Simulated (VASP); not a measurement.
# MnI2 in VASP: a run that goes wrong, beside a sound one

Two runs on MnI2: the first has a flaw, the second is sound.

All numbers are computed with VASP 6.6.1; they aren't measurements. Logs are shortened: lines on timing, memory, paths and dates and some standing lists are left out, and cuts for length are marked.

### Step 1. The slab as given

The cell holds a slab with vacuum, 6 atoms: a = 4.160 Å, b = 4.160 Å, c = 25.230 Å, α = 90.00°, β = 90.00°, γ = 120.00°.

### Step 2. A run with an altered input

The input, INCAR:

```
SYSTEM = MnI2
ALGO = Normal ; DIPOL = 0.5 0.5 0.500
EDIFF = 1E-6 ; EFIELD = -0.3
ENCUT = 520 ; GGA = QQ
IDIPOL = 3 ; ISIF = 2
ISMEAR = -1 ; ISPIN = 2
LASPH = .TRUE. ; LCHARG = .FALSE.
LDIPOL = .TRUE. ; LMAXMIX = 4
LORBIT = 11 ; LREAL = .FALSE.
LVACPOTAV = .TRUE. ; LVHAR = .TRUE.
LWAVE = .FALSE. ; MAGMOM = 0 0 0 0 4 4
NELM = 76 ; PREC = Accurate
SIGMA = 0.05
```

The input, KPOINTS:

```
k-points
0
G
  7 7 1
  0 0 0
```

The input, POSCAR:

```
MnI2
1.0
    4.1600018707      0.0000000000      0.0000000000
   -2.0800009353      3.6026672998      0.0000000000
    0.0000000000      0.0000000000     25.2300000000
I Mn
4 2
Direct
    0.6666666667      0.3333333334      0.2972651605
    0.3333333333      0.6666666666      0.4324217202
    0.6666666667      0.3333333334      0.5675782798
    0.3333333333      0.6666666666      0.7027348395
    0.0000000000      0.0000000000      0.3648434403
    0.0000000000      0.0000000000      0.6351565597
```

Potentials or basis: VASP PAW PBE potentials, release 64 (I, Mn_pv).

On the command line:

```console
$ cat potpaw_PBE.64/I/POTCAR potpaw_PBE.64/Mn_pv/POTCAR > POTCAR
$ mpirun -np 1 vasp_std > vasp.out
```

OUTCAR:

```text
SYSTEM = MnI2
   EDIFF = 1E-6
   ENCUT = 520
   GGA = QQ
   ISIF = 2
   ISMEAR = -1
   ISPIN = 2
   LASPH = .TRUE.
   LORBIT = 11
   LREAL = .FALSE.
   NELM = 76
   PREC = Accurate
```

On the terminal:

```text
POSCAR found type information on POSCAR I Mn
 POSCAR found :  2 types and       6 ions
[... 16 lines left out ...]

1
```

stdout:

```text
POSCAR found type information on POSCAR I Mn
 POSCAR found :  2 types and       6 ions
 scaLAPACK will be used
 -----------------------------------------------------------------------------
|                                                                             |
|     EEEEEEE  RRRRRR   RRRRRR   OOOOOOO  RRRRRR      ###     ###     ###     |
|     E        R     R  R     R  O     O  R     R     ###     ###     ###     |
|     E        R     R  R     R  O     O  R     R     ###     ###     ###     |
|     EEEEE    RRRRRR   RRRRRR   O     O  RRRRRR       #       #       #      |
|     E        R   R    R   R    O     O  R   R                               |
|     E        R    R   R    R   O     O  R    R      ###     ###     ###     |
|     EEEEEEE  R     R  R     R  OOOOOOO  R     R     ###     ###     ###     |
|                                                                             |
|     Error: One of the selected functionals does not exist.                  |
|                                                                             |
|       ---->  I REFUSE TO CONTINUE WITH THIS SICK JOB ... BYE!!! <----       |
|                                                                             |
 -----------------------------------------------------------------------------

1
```

It took 1.5 s on 1 thread of Intel Xeon 6975P-C (Granite Rapids), shared host.

The program refused the input. The fault, put in on purpose: unknown functional word (GGA = QQ; METAGGA = left out).

### Step 3. Work function, PBE, collinear spin, ferromagnetic start

The input, INCAR:

```
PREC = Accurate
ENCUT = 520
EDIFF = 1E-6
ISMEAR = -1
SIGMA = 0.05
LREAL = False
LASPH = True
NELM = 100
ALGO = Normal
ISIF = 2
LWAVE = False
LCHARG = False
ISPIN = 2
MAGMOM = 0 0 0 0 4 4
LORBIT = 11
LMAXMIX = 4
LDIPOL = True
IDIPOL = 3
DIPOL = 0.5 0.5 0.500
GGA = PE
EFIELD = -0.3
LVHAR = True
LVACPOTAV = True
```

The input, KPOINTS:

```
Automatic mesh
0
Gamma
  7 7 1
```

POSCAR is that of step 2.

Potentials or basis: VASP PAW PBE potentials, release 64 (I, Mn_pv).

On the command line:

```console
$ cat potpaw_PBE.64/I/POTCAR potpaw_PBE.64/Mn_pv/POTCAR > POTCAR
$ mpirun -np 1 vasp_std > vasp.out
```

Wall time 17 min (1 thread of Intel Xeon 6975P-C (Granite Rapids), shared host); peak memory 0.73 GiB.

Results (log left out):

```
Free energy                                           : -26.7334 eV
Largest force                                         : 0.425 eV/Å
Band gap on the k mesh                                : 0.80 eV, indirect (least direct gap 1.00 eV)
Net moment                                            : 10.00 μB per cell
Site moments                                          : I +0.09, +0.10; Mn +4.39 μB
Valence electrons inside the program's atomic spheres : I 4.31, 4.30; Mn 11.24
```

Forces in eV/Å, atoms in the order of the input:
```
I    0.000  0.000  0.202
I    0.000  0.000 -0.425
I    0.000  0.000  0.331
I    0.000  0.000 -0.300
Mn   0.000  0.000  0.081
Mn   0.000  0.000  0.111
```

Levels at points of the mesh, in eV from the valence-band top:
Spin up:
```csv
k point,band 28,band 29,band 30,band 31,band 32,band 33,band 34,band 35,band 36
"(0.00, 0.00, 0.00)",-0.86,-0.44,-0.44,0.00,0.00,2.61,3.35,3.75,4.04
```
Spin down:
```
           k point  band 19  band 20  band 21  band 22  band 23  band 24  band 25  band 26
(0.00, 0.00, 0.00)    -1.16    -1.16    -0.72    -0.72     1.06     1.06     1.15     1.49
```

Caveat: spin-orbit coupling is left out, which moves the levels of the heavy elements; the cell's inner coordinates are idealised or old, which leaves forces on the atoms. As with any semilocal functional, this PBE gap is likely too small.
